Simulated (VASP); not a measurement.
# FeSb (P6_3/mmc) in VASP: notebook

FeSb is run at these levels: PBEsol; tasks: single point.

All numbers are computed with VASP 6.6.1; they aren't measurements. Logs are shortened: lines on timing, memory, paths and dates and some standing lists are left out, and cuts for length are marked.

**1. The cell of the first run**

Symmetry: P6_3/mmc, No. 194, hexagonal system. The conventional cell has a = 3.995 Å, b = 3.995 Å, c = 4.977 Å, α = 90.00°, β = 90.00°, γ = 120.00°. Within 3.3 Å of Fe (site symmetry -3m) lie 2 Fe at 2.49 Å and 6 Sb at 2.62 Å. Within 3.5 Å of Sb (site symmetry -6m2) lie 6 Fe at 2.62 Å and 6 Sb at 3.39 Å.

**2. Single point, PBEsol, collinear spin, ferromagnetic start (17.20 Å³/atom)**

Input file INCAR:

```
  ALGO = Normal
  EDIFF = 1E-6
  ENCUT = 520
  GGA = PS
  ISIF = 2
  ISMEAR = 0
  ISPIN = 2
  LASPH = T
  LCHARG = T
  LELF = T
  LMAXMIX = 4
  LORBIT = 11
  LREAL = F
  LVHAR = T
  LWAVE = F
  MAGMOM = 1.32 1.32 0 0
  NBANDS = 25
  NELM = 150
  PREC = Accurate
  SIGMA = 0.1
```

Input file KPOINTS:

```
k-points
0
Gamma
  12 12 8
```

Input file POSCAR:

```
FeSb
1.0
    3.9949877597      0.0000000000      0.0000000000
   -1.9974938798      3.4597608877      0.0000000000
    0.0000000000      0.0000000000      4.9773699770
Fe Sb
2 2
Direct
    0.0000000000      0.0000000000      0.0000000000
    0.0000000000      0.0000000000      0.5000000000
    0.3333333333      0.6666666667      0.2500000000
    0.6666666667      0.3333333333      0.7500000000
```

Potentials or basis: VASP PAW PBE potentials, release 64 (Fe, Sb).

The run is started by

```console
$ cat potpaw_PBE.64/Fe/POTCAR potpaw_PBE.64/Sb/POTCAR > POTCAR
$ mpirun -np 1 vasp_std > vasp.out
```

OUTCAR:

```text
EDIFF = 1E-6
   ENCUT = 520
   GGA = PS
   ISIF = 2
   ISMEAR = 0
   ISPIN = 2
   LASPH = T
   LORBIT = 11
   LREAL = F
   NELM = 150
   PREC = Accurate

 ion  position               nearest neighbor table
   1  0.000  0.000  0.000-   2 2.49   2 2.49   4 2.62   3 2.62   3 2.62   4 2.62   4 2.62   3 2.62

   2  0.000  0.000  0.500-   1 2.49   1 2.49   4 2.62   3 2.62   3 2.62   4 2.62   4 2.62   3 2.62

   3  0.333  0.667  0.250-   1 2.62   2 2.62   1 2.62   2 2.62   1 2.62   2 2.62   4 3.39   4 3.39
                             4 3.39   4 3.39   4 3.39   4 3.39
   4  0.667  0.333  0.750-   1 2.62   2 2.62   1 2.62   2 2.62   1 2.62   2 2.62   3 3.39   3 3.39
                             3 3.39   3 3.39   3 3.39   3 3.39

  LATTYP: Found a hexagonal cell.
 ALAT       =     3.9949877597
 C/A-ratio  =     1.2459036864

  Lattice vectors:

 A1 = (   3.9949877597,   0.0000000000,   0.0000000000)
 A2 = (  -1.9974938798,   3.4597608877,   0.0000000000)
 A3 = (   0.0000000000,   0.0000000000,   4.9773699770)

Analysis of symmetry for initial positions (statically):
=====================================================================
 Subroutine PRICEL returns:
 Original cell was already a primitive cell.

 Routine SETGRP: Setting up the symmetry group for a
 hexagonal supercell.

 Subroutine GETGRP returns: Found 24 space group operations
 (whereof 12 operations were pure point group operations)
 out of a pool of 24 trial point group operations.

The static configuration has the point symmetry D_3d.
 The point group associated with its full space group is D_6h.

Analysis of symmetry for dynamics (positions and initial velocities):
=====================================================================
 Subroutine PRICEL returns:
 Original cell was already a primitive cell.

 Routine SETGRP: Setting up the symmetry group for a
 hexagonal supercell.

 Subroutine GETGRP returns: Found 24 space group operations
 (whereof 12 operations were pure point group operations)
 out of a pool of 24 trial point group operations.

The dynamic configuration has the point symmetry D_3d.
 The point group associated with its full space group is D_6h.

Analysis of structural, dynamic, and magnetic symmetry:
=====================================================================
 Subroutine PRICEL returns:
 Original cell was already a primitive cell.

 Routine SETGRP: Setting up the symmetry group for a
 hexagonal supercell.

 Subroutine GETGRP returns: Found 24 space group operations
 (whereof 12 operations were pure point group operations)
 out of a pool of 24 trial point group operations.

The overall configuration has the point symmetry D_3d.
 The point group associated with its full space group is D_6h.

 Subroutine INISYM returns: Found 24 space group operations
 (whereof 12 operations are pure point group operations),
 and found     1 'primitive' translations

----------------------------------------------------------------------------------------

                                     Primitive cell

  volume of cell :      68.7957

  direct lattice vectors                    reciprocal lattice vectors
     3.994987760  0.000000000  0.000000000     0.250313658  0.144518658  0.000000000
    -1.997493880  3.459760888  0.000000000     0.000000000  0.289037316  0.000000000
     0.000000000  0.000000000  4.977369977     0.000000000  0.000000000  0.200909316

  length of vectors
     3.994987760  3.994987760  4.977369977     0.289037316  0.289037316  0.200909316

  position of ions in fractional coordinates (direct lattice)
     0.000000000  0.000000000  0.000000000
     0.000000000  0.000000000  0.500000000
     0.333333333  0.666666667  0.250000000
     0.666666667  0.333333333  0.750000000

  ion indices of the primitive-cell ions
   primitive index   ion index
                 1           1
                 2           2
                 3           3
                 4           4

----------------------------------------------------------------------------------------

 KPOINTS: k-points

Automatic generation of k-mesh.
 Grid dimensions read from file:
 generate k-points for:   12   12    8

 Generating k-lattice:

  Cartesian coordinates                     Fractional coordinates (reciprocal lattice)
     0.020859472  0.012043221  0.000000000     0.083333333 -0.000000000  0.000000000
     0.000000000  0.024086443  0.000000000     0.000000000  0.083333333  0.000000000
     0.000000000  0.000000000  0.025113665     0.000000000  0.000000000  0.125000000

  Length of vectors
     0.024086443  0.024086443  0.025113665

  Shift w.r.t. Gamma in fractional coordinates (k-lattice)
     0.000000000  0.000000000  0.000000000

 Subroutine IBZKPT returns following result:
 ===========================================

 Found     95 irreducible k-points:

 Following reciprocal coordinates:
            Coordinates               Weight
  0.000000  0.000000  0.000000      1.000000
  0.083333 -0.000000  0.000000      6.000000
  0.166667 -0.000000  0.000000      6.000000
  0.250000 -0.000000  0.000000      6.000000
  0.333333 -0.000000  0.000000      6.000000
  0.416667 -0.000000  0.000000      6.000000
[... 16 lines left out ...]
  0.250000 -0.000000  0.125000     12.000000
  0.333333 -0.000000  0.125000     12.000000
 [... further k-points ...]
   k-points           NKPTS =     95   k-points in BZ     NKDIM =     95   number of bands    NBANDS=     25
   number of dos      NEDOS =    301   number of ions     NIONS =      4
   total plane-waves  NPLWV =  36000
   dimension x,y,z NGX =    30 NGY =   30 NGZ =   40
   dimension x,y,z NGXF=    60 NGYF=   60 NGZF=   80
   ions per type =               2   2
   NGX,Y,Z   is equivalent  to a cutoff of  12.48, 12.48, 13.36 a.u.
   NGXF,Y,Z  is equivalent  to a cutoff of  24.97, 24.97, 26.72 a.u.
 SYSTEM =  unknown system
   PREC   = accura    normal or accurate (medium, high low for compatibility)
   ISTART =      0    job   : 0-new  1-cont  2-samecut
   ICHARG =      2    charge: 1-file 2-atom 10-const
   ISPIN  =      2    spin polarized calculation?
   LNONCOLLINEAR =      F non collinear calculations
   LSORBIT =      F    spin-orbit coupling
   LASPH  =      T    aspherical Exc in radial PAW
   ENCUT  =  520.0 eV  38.22 Ry    6.18 a.u.   7.43  7.43  9.25*2*pi/ulx,y,z
   NELM   =    150;   NELMIN=  2; NELMDL= -5     # of ELM steps
   EDIFF  = 0.1E-05   stopping-criterion for ELM
   LREAL  =      F    real-space projection
   EDIFFG = 0.1E-04   stopping-criterion for IOM
   NSW    =      0    number of steps for IOM
   IBRION =     -1    ionic relax: 0-MD 1-quasi-New 2-CG
   NFREE  =      0    steps in history (QN), initial steepest desc. (CG)
   ISIF   =      2    stress and relaxation
   ISYM   =      2    0-nonsym 1-usesym 2-fastsym
   POTIM  = 0.5000    time-step for ionic-motion
   TEBEG  =    0.0;   TEEND  =   0.0 temperature during run
   PSTRESS=    0.0 pullay stress
   NELECT =      26.0000    total number of electrons
   NUPDOWN=      -1.0000    fix difference up-down
   EMIN   =  10.00;   EMAX   =-10.00  energy-range for DOS
   EFERMI =   0.00;   METHOD = LEGACY
   ISMEAR =     0;   SIGMA  =   0.10  broadening in eV -4-tet -1-fermi 0-gaus
   EFERMI_NEDOS =   21; number of points for ismear=-14 and -15
   IALGO  =     38    algorithm
   IMIX   =      4    mixing-type and parameters
     AMIX     =   0.40;   BMIX     =  1.00
     AMIX_MAG =   1.60;   BMIX_MAG =  1.00
  volume/ion in A,a.u.               =      17.20       116.06
  Fermi-wavevector in a.u.,A,eV,Ry     =   1.183620  2.236717 19.061153  1.400955
  Thomas-Fermi vector in A             =   2.319850
   LORBIT       =     11    0 simple, 1 ext, 2 COOP (PROOUT), +10 PAW based schemes
   GGA     = PS    functional components
   LHFCALC =     F    Hartree Fock is set to
   AEXX    =    0.0000 exact exchange contribution
   IVDW    =     0    specifies the selected vdW correction
   LEPSILON=     F    determine dielectric tensor
   LRPA    =     F    only Hartree local field effects (RPA)
 spin polarized calculation
 Gauss-broadening in eV      SIGMA  =   0.10
  energy-cutoff  :      520.00
  volume of cell :       68.80
 maximum number of plane-waves:      1873
 NGX is ok and might be reduce to    30
   NGX = 15   NGY = 15   NGZ = 19

 number of electron      26.0000002 magnetization       2.4709071

 Free energy of the ion-electron system (eV)
  ---------------------------------------------------
  ext. energy  EPLUGINS =         0.00000000
  ---------------------------------------------------
  free energy    TOTEN  =       -27.13444557 eV

  energy without entropy =      -27.11289892  energy(sigma->0) =      -27.12367224

 E-fermi :   8.5669     XC(G=0): -11.6799

 val. band max:        8.5662287780   @ k =   0.2500   0.2500   0.1250
 cond. band min:       8.5705836123   @ k =   0.1667  -0.0000   0.0000
 fundamental gap:      0.0043548343
 Fermi energy:         8.5669462012

 spin component 1

 k-point     1 :       0.0000    0.0000    0.0000
  band No.  band energies     occupation
      1      -4.1103      1.00000
      2       0.7272      1.00000
      3       2.7942      1.00000
      4       4.6459      1.00000
      5       4.6459      1.00000
      6       5.5155      1.00000
[... 17 lines left out ...]
     24      17.1629      0.00000
     25      17.9803      0.00000

 k-point     2 :       0.0833   -0.0000    0.0000
  band No.  band energies     occupation
      1      -4.0253      1.00000
      2       0.6841      1.00000
      3       2.8915      1.00000
      4       4.6662      1.00000
      5       4.6780      1.00000
      6       5.4858      1.00000
[... 17 lines left out ...]
     24      16.7173      0.00000
     25      17.3475      0.00000
[... 586 lines left out ...]
     24      16.9598      0.00000
     25      18.6939      0.00000

 k-point    24 :       0.3333   -0.0000    0.1250
  band No.  band energies     occupation
      1      -2.7334      1.00000
      2      -0.1729      1.00000
      3       3.2911      1.00000
      4       4.3780      1.00000
      5       4.9329      1.00000
      6       5.6046      1.00000
[... 17 lines left out ...]
     24      17.8671      0.00000
     25      20.5623      0.00000

 [... further k-points ...]

 spin component 2

 k-point     1 :       0.0000    0.0000    0.0000
  band No.  band energies     occupation
      1      -4.1318      1.00000
      2       0.6682      1.00000
      3       2.9026      1.00000
      4       5.1815      1.00000
      5       5.1815      1.00000
      6       6.2768      1.00000
[... 17 lines left out ...]
     24      17.3627      0.00000
     25      18.0855      0.00000

 k-point     2 :       0.0833   -0.0000    0.0000
  band No.  band energies     occupation
      1      -4.0474      1.00000
      2       0.6360      1.00000
      3       2.9996      1.00000
      4       5.1433      1.00000
      5       5.1990      1.00000
      6       6.2266      1.00000
[... 17 lines left out ...]
     24      16.9015      0.00000
     25      17.5194      0.00000
[... 586 lines left out ...]
     24      17.0705      0.00000
     25      18.9189      0.00000

 k-point    24 :       0.3333   -0.0000    0.1250
  band No.  band energies     occupation
      1      -2.7638      1.00000
      2      -0.1692      1.00000
      3       3.3877      1.00000
      4       4.6844      1.00000
      5       5.5083      1.00000
      6       5.9963      1.00000
[... 17 lines left out ...]
     24      17.9988      0.00000
     25      20.6731      0.00000

 [... further k-points ...]
[... 5 lines left out ...]
  --------------------------------------------------------------------------------------
  -------------------------------------------------------------------------------------
  Total       -1.4996473     -1.4996473     -1.4153719     -0.0000000     -0.0000000      0.0000000
  in kB      -34.9251486    -34.9251486    -32.9624658     -0.0000000     -0.0000000      0.0000000
  external PRESSURE =     -34.2709210 kB  Pullay stress =       0.0000000 kB

 VOLUME and BASIS-vectors are now :
 -----------------------------------------------------------------------------
  energy-cutoff  :      520.00
  volume of cell :       68.80
      direct lattice vectors                 reciprocal lattice vectors
     3.994987760  0.000000000  0.000000000     0.250313658  0.144518658  0.000000000
    -1.997493880  3.459760888  0.000000000     0.000000000  0.289037316  0.000000000
     0.000000000  0.000000000  4.977369977     0.000000000  0.000000000  0.200909316

 POSITION                                       TOTAL-FORCE (eV/Angst)
 -----------------------------------------------------------------------------------
      0.00000      0.00000      0.00000         0.000000      0.000000      0.000000
      0.00000      0.00000      2.48868         0.000000      0.000000      0.000000
     -0.00000      2.30651      1.24434        -0.000000     -0.000000      0.000000
      1.99749      1.15325      3.73303         0.000000      0.000000      0.000000
 -----------------------------------------------------------------------------------
    total drift:                                0.000000      0.000000     -0.000000

  FREE ENERGIE OF THE ION-ELECTRON SYSTEM (eV)
  ---------------------------------------------------
  free  energy   TOTEN  =       -27.1344455657 eV

  energy  without entropy=      -27.1128989219  energy(sigma->0) =      -27.12367224

 total charge

# of ion       s       p       d       tot
------------------------------------------
    1        0.428   0.481   6.441   7.350
    2        0.428   0.481   6.441   7.350
    3        1.113   1.267   0.083   2.463
    4        1.113   1.267   0.083   2.463
--------------------------------------------------
tot          3.082   3.495  13.047  19.624

 magnetization (x)

# of ion       s       p       d       tot
------------------------------------------
    1        0.009   0.003   1.320   1.332
    2        0.009   0.003   1.320   1.332
    3       -0.003  -0.060  -0.002  -0.066
    4       -0.003  -0.060  -0.002  -0.066
--------------------------------------------------
tot          0.011  -0.114   2.635   2.532
```

Run time: 2.5 min. Hardware: 1 thread of Intel Xeon 6975P-C (Granite Rapids), shared host; peak memory 0.38 GiB.

What came out:

```yaml
Free_energy: -27.1344 eV
Pressure: -3.4 GPa
Net_moment: 2.47 μB per cell
Site_moments: Fe +1.33; Sb -0.07 μB
Valence_electrons_inside_the_program's_atomic_spheres: Fe 7.35; Sb 2.46
```

Stress tensor (GPa, compression positive):
```
-3.49  0.00  0.00
 0.00 -3.49  0.00
 0.00  0.00 -3.30
```

Levels at points of the mesh, in eV from the Fermi level:
Spin up:
```csv
k point,band 10,band 11,band 12,band 13,band 14,band 15,band 16,band 17,band 18,band 19
"(0.00, 0.00, 0.00)",-1.45,-0.76,-0.76,0.75,0.75,1.15,3.04,3.17,3.17,4.27
"(0.50, 0.00, 0.00)",-1.79,-1.58,-1.14,-0.91,-0.80,-0.73,0.31,2.29,4.09,4.69
"(0.00, 0.00, 0.50)",-1.78,-1.78,-1.78,0.77,0.77,2.67,2.67,2.67,2.67,5.82
"(0.50, 0.00, 0.50)",-1.56,-1.34,-1.34,-1.31,-1.31,0.69,0.69,2.39,2.39,6.12
```
Spin down:
```csv
k point,band 9,band 10,band 11,band 12,band 13,band 14,band 15,band 16
"(0.00, 0.00, 0.00)",-0.46,-0.46,0.78,0.78,0.89,0.89,2.16,3.00
"(0.50, 0.00, 0.00)",-2.31,-0.86,-0.52,-0.06,0.05,0.80,0.90,1.41
"(0.00, 0.00, 0.50)",-0.52,-0.52,-0.52,-0.52,0.96,0.96,3.21,3.21
"(0.50, 0.00, 0.50)",-0.54,-0.54,-0.22,-0.22,-0.11,-0.11,1.56,1.56
```

Caveat: the cell stands under tension; the PAW data sets were made with another functional, which shifts forces and pressure a little; spin-orbit coupling is left out, which moves the levels of the heavy elements; the run started ferromagnetic, and an antiferromagnetic order may lie lower in energy.

[end of part 1 of 2]
